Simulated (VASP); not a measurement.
# ZrTi2 (P6/mmm) in VASP: a series of runs, part 2 of 2

VASP 6.6.1.

## (3) Relaxation of cell and atoms, PBEsol

This run uses another cell than the first one, of 19.39 Å³/atom, 1.040 times its volume.

File INCAR:

```
PREC = Accurate ; ENCUT = 600
EDIFF = 1E-7 ; ISMEAR = 0
SIGMA = 0.1 ; LREAL = False
LASPH = True ; NELM = 100
ALGO = Normal ; ISIF = 3
LWAVE = False ; LCHARG = False
GGA = PS ; IBRION = 2
NSW = 70 ; EDIFFG = -0.005
```

File KPOINTS:

```
regular mesh
0
Gamma
  12 12 14
```

File POSCAR:

```
ZrTi2
1.0
    4.7217706488      0.0000000000      0.0000000000
   -2.3608853244      4.0891733327      0.0000000000
    0.0000000000      0.0000000000      3.0122238293
Zr Ti
1 2
Direct
    0.0000000000      0.0000000000      0.0000000000
    0.6666666667      0.3333333333      0.5000000000
    0.3333333333      0.6666666667      0.5000000000
```

Potentials or basis: VASP PAW PBE potentials, release 64 (Zr_sv, Ti_sv).

Run with:

```console
$ cat potpaw_PBE.64/Zr_sv/POTCAR potpaw_PBE.64/Ti_sv/POTCAR > POTCAR
$ mpirun -np 1 vasp_std > vasp.out
```

OUTCAR:

```text
PREC = Accurate
   ENCUT = 600
   EDIFF = 1E-7
   ISMEAR = 0
   LREAL = False
   LASPH = True
   NELM = 100
   ISIF = 3
   GGA = PS
   IBRION = 2
   NSW = 70
   EDIFFG = -0.005

 ion  position               nearest neighbor table
   1  0.000  0.000  0.000-   2 3.11   3 3.11   2 3.11   3 3.11   3 3.11   3 3.11   2 3.11   2 3.11
                             2 3.11   2 3.11   3 3.11   3 3.11
   2  0.667  0.333  0.500-   3 2.73   3 2.73   3 2.73   1 3.11   1 3.11   1 3.11   1 3.11   1 3.11
                             1 3.11
   3  0.333  0.667  0.500-   2 2.73   2 2.73   2 2.73   1 3.11   1 3.11   1 3.11   1 3.11   1 3.11
                             1 3.11

  LATTYP: Found a hexagonal cell.
 ALAT       =     4.7217706488
 C/A-ratio  =     0.6379436981

  Lattice vectors:

 A1 = (   4.7217706488,   0.0000000000,   0.0000000000)
 A2 = (  -2.3608853244,   4.0891733327,   0.0000000000)
 A3 = (   0.0000000000,   0.0000000000,   3.0122238293)

Analysis of symmetry for initial positions (statically):
=====================================================================
 Subroutine PRICEL returns:
 Original cell was already a primitive cell.

 Routine SETGRP: Setting up the symmetry group for a
 hexagonal supercell.

 Subroutine GETGRP returns: Found 24 space group operations
 (whereof 24 operations were pure point group operations)
 out of a pool of 24 trial point group operations.

The static configuration has the point symmetry D_6h.

Analysis of symmetry for dynamics (positions and initial velocities):
=====================================================================
 Subroutine PRICEL returns:
 Original cell was already a primitive cell.

 Routine SETGRP: Setting up the symmetry group for a
 hexagonal supercell.

 Subroutine GETGRP returns: Found 24 space group operations
 (whereof 24 operations were pure point group operations)
 out of a pool of 24 trial point group operations.

[... 129 lines left out ...]
   AEXX    =    0.0000 exact exchange contribution
   IVDW    =     0    specifies the selected vdW correction
   LEPSILON=     F    determine dielectric tensor
   LRPA    =     F    only Hartree local field effects (RPA)
 conjugate gradient relaxation of ions
 non-spin polarized calculation
 Gauss-broadening in eV      SIGMA  =   0.10
  energy-cutoff  :      600.00
  volume of cell :       58.16
 maximum number of plane-waves:      1964
 NGX is ok and might be reduce to    40
   NGX = 19   NGY = 19   NGZ = 13

--------------------------------------- Ionic step        1  -------------------------------------------

 number of electron      35.9999995 magnetization

 Free energy of the ion-electron system (eV)
  ---------------------------------------------------
  ext. energy  EPLUGINS =         0.00000000
  ---------------------------------------------------
  free energy    TOTEN  =       -25.65891204 eV

  energy without entropy =      -25.64212930  energy(sigma->0) =      -25.65052067

------------------------ aborting loop because EDIFF is reached ----------------------------------------

  FORCE on cell =-STRESS in cart. coord.  units (eV):
  Direction    XX          YY          ZZ          XY          YZ          ZX
  --------------------------------------------------------------------------------------
  -------------------------------------------------------------------------------------
  Total       -1.5709218     -1.5709218     -1.4336941      0.0000000      0.0000000      0.0000000
  in kB      -43.2750420    -43.2750420    -39.4947566      0.0000000      0.0000000      0.0000000
  external PRESSURE =     -42.0149469 kB  Pullay stress =       0.0000000 kB
[... 209 lines left out ...]
--------------------------------------- Ionic step        7  -------------------------------------------

 number of electron      35.9999998 magnetization

 Free energy of the ion-electron system (eV)
  ---------------------------------------------------
  ext. energy  EPLUGINS =         0.00000000
  ---------------------------------------------------
  free energy    TOTEN  =       -25.69034092 eV

  energy without entropy =      -25.67415972  energy(sigma->0) =      -25.68225032

 E-fermi :   8.8369     XC(G=0): -11.6379

 val. band max:        8.8337373152   @ k =   0.3333   0.2500   0.4286
 cond. band min:       8.8401230912   @ k =   0.3333   0.2500   0.2143
 fundamental gap:      0.0063857760
 Fermi energy:         8.8369134549

 k-point     1 :       0.0000    0.0000    0.0000
  band No.  band energies     occupation
      1     -47.6492      2.00000
      2     -47.4966      2.00000
      3     -39.5723      2.00000
      4     -24.1783      2.00000
      5     -24.1783      2.00000
      6     -23.8656      2.00000
[... 589 lines left out ...]
     21       9.6625      0.00000
     22       9.8216      0.00000

 [... further k-points ...]

------------------------ aborting loop because EDIFF is reached ----------------------------------------

  FORCE on cell =-STRESS in cart. coord.  units (eV):
  Direction    XX          YY          ZZ          XY          YZ          ZX
  --------------------------------------------------------------------------------------
  -------------------------------------------------------------------------------------
  Total        0.0082293      0.0082293      0.0013278      0.0000000      0.0000000      0.0000000
  in kB        0.2361137      0.2361137      0.0380978      0.0000000      0.0000000      0.0000000
  external PRESSURE =       0.1701084 kB  Pullay stress =       0.0000000 kB
[... 18 lines left out ...]
  FREE ENERGIE OF THE ION-ELECTRON SYSTEM (eV)
  ---------------------------------------------------
  free  energy   TOTEN  =       -25.6903409161 eV

  energy  without entropy=      -25.6741597160  energy(sigma->0) =      -25.68225032

 reached required accuracy - stopping structural energy minimisation
```

OSZICAR:

```text
N       E                     dE             d eps       ncg     rms          rms(c)
DAV:   1     0.495072348967E+03    0.49507E+03   -0.20902E+04  6688   0.212E+03
DAV:   2     0.240325421217E+02   -0.47104E+03   -0.46589E+03  7200   0.585E+02
DAV:   3    -0.243435108803E+02   -0.48376E+02   -0.47406E+02 12540   0.163E+02
[... 86 lines left out ...]
DAV:   5    -0.256903363795E+02   -0.32082E-05   -0.26323E-05  9752   0.392E-02    0.867E-03
DAV:   6    -0.256903396849E+02   -0.33055E-05   -0.67932E-06 11100   0.155E-02    0.691E-03
DAV:   7    -0.256903406830E+02   -0.99802E-06   -0.19895E-06  8854   0.107E-02    0.855E-04
DAV:   8    -0.256903408298E+02   -0.14682E-06   -0.87010E-08  4408   0.231E-03    0.415E-04
DAV:   9    -0.256903409161E+02   -0.86314E-07   -0.36800E-08  3614   0.179E-03
   7 F= -.25690341E+02 E0= -.25682250E+02  d E =-.102860E-04
```

CONTCAR:

```text
ZrTi2
   1.00000000000000
     4.6528032816338074    0.0000000000000000    0.0000000000000000
    -2.3264016408169037    4.0294458407021470    0.0000000000000000
     0.0000000000000000    0.0000000000000000    2.9784702584071985
  Zr              Ti
     1     2
Direct
     0.0000000000000000    0.0000000000000000    0.0000000000000000
     0.6666666667000030    0.3333333332999970    0.5000000000000000
     0.3333333332999970    0.6666666667000030    0.5000000000000000

  0.00000000E+00  0.00000000E+00  0.00000000E+00
  0.00000000E+00  0.00000000E+00  0.00000000E+00
  0.00000000E+00  0.00000000E+00  0.00000000E+00
```

It took 14 min on 1 thread of AMD EPYC 9R45 (Zen 5), shared host; peak memory 0.35 GiB.

What came out:

```yaml
Free_energy: -25.6903 eV
Relaxed_volume: 18.61 Å³/atom
Relaxed_cell: a = 4.653 Å, b = 4.653 Å, c = 2.978 Å, α = 90.00°, β = 90.00°, γ = 120.00°
Space_group_after_relaxing_to_0.05_Å: P6/mmm (No. 191)
Energy_gained_by_relaxing: 10.5 meV/atom
Ionic_steps: 7
Pressure_after_relaxing: 0.0 GPa
Band_gap_on_the_k_mesh: zero (band 18 reaches 9.11 eV, above the bottom of band 19 at 8.70 eV)
```

Step by step:
```tsv
step	energy change (eV)	largest force (eV/Å)	pressure (GPa)	volume (Å³)
1	0.0000	0.0000	-4.20	58.16
2	-0.0087	0.0000	4.01	53.99
3	-0.0314	0.0000	-0.01	55.86
4	-0.0314	0.0000	0.08	55.81
5	-0.0314	0.0000	-0.06	55.88
6	-0.0314	0.0000	-0.06	55.88
7	-0.0314	0.0000	0.02	55.84
```

Final structure:
```
Zr Ti
1.0
     4.65280    0.00000    0.00000
    -2.32640    4.02945    0.00000
     0.00000    0.00000    2.97847
Zr Ti
1 2
Direct
  0.00000 0.00000 0.00000
  0.66667 0.33333 0.50000
  0.33333 0.66667 0.50000
```

Levels at points of the mesh, in eV from the Fermi level:
| k point | band 14 | band 15 | band 16 | band 17 | band 18 | band 19 | band 20 | band 21 | band 22 |
| --- | --- | --- | --- | --- | --- | --- | --- | --- | --- |
| (0.00, 0.00, 0.00) | -2.35 | -0.99 | -0.99 | -0.29 | -0.29 | -0.01 | 0.94 | 1.41 | 1.41 |
| (0.50, 0.00, 0.00) | -3.31 | -2.92 | -0.46 | -0.43 | -0.34 | 0.07 | 0.70 | 0.75 | 1.47 |
| (0.00, 0.00, 0.50) | -2.25 | -2.15 | -2.15 | -2.10 | -2.07 | 1.03 | 1.03 | 1.23 | 1.23 |
| (0.50, 0.00, 0.50) | -2.48 | -1.59 | -1.41 | -0.59 | -0.59 | 0.43 | 0.91 | 0.95 | 1.00 |

Caveat: the PAW data sets were made with another functional, which shifts forces and pressure a little.
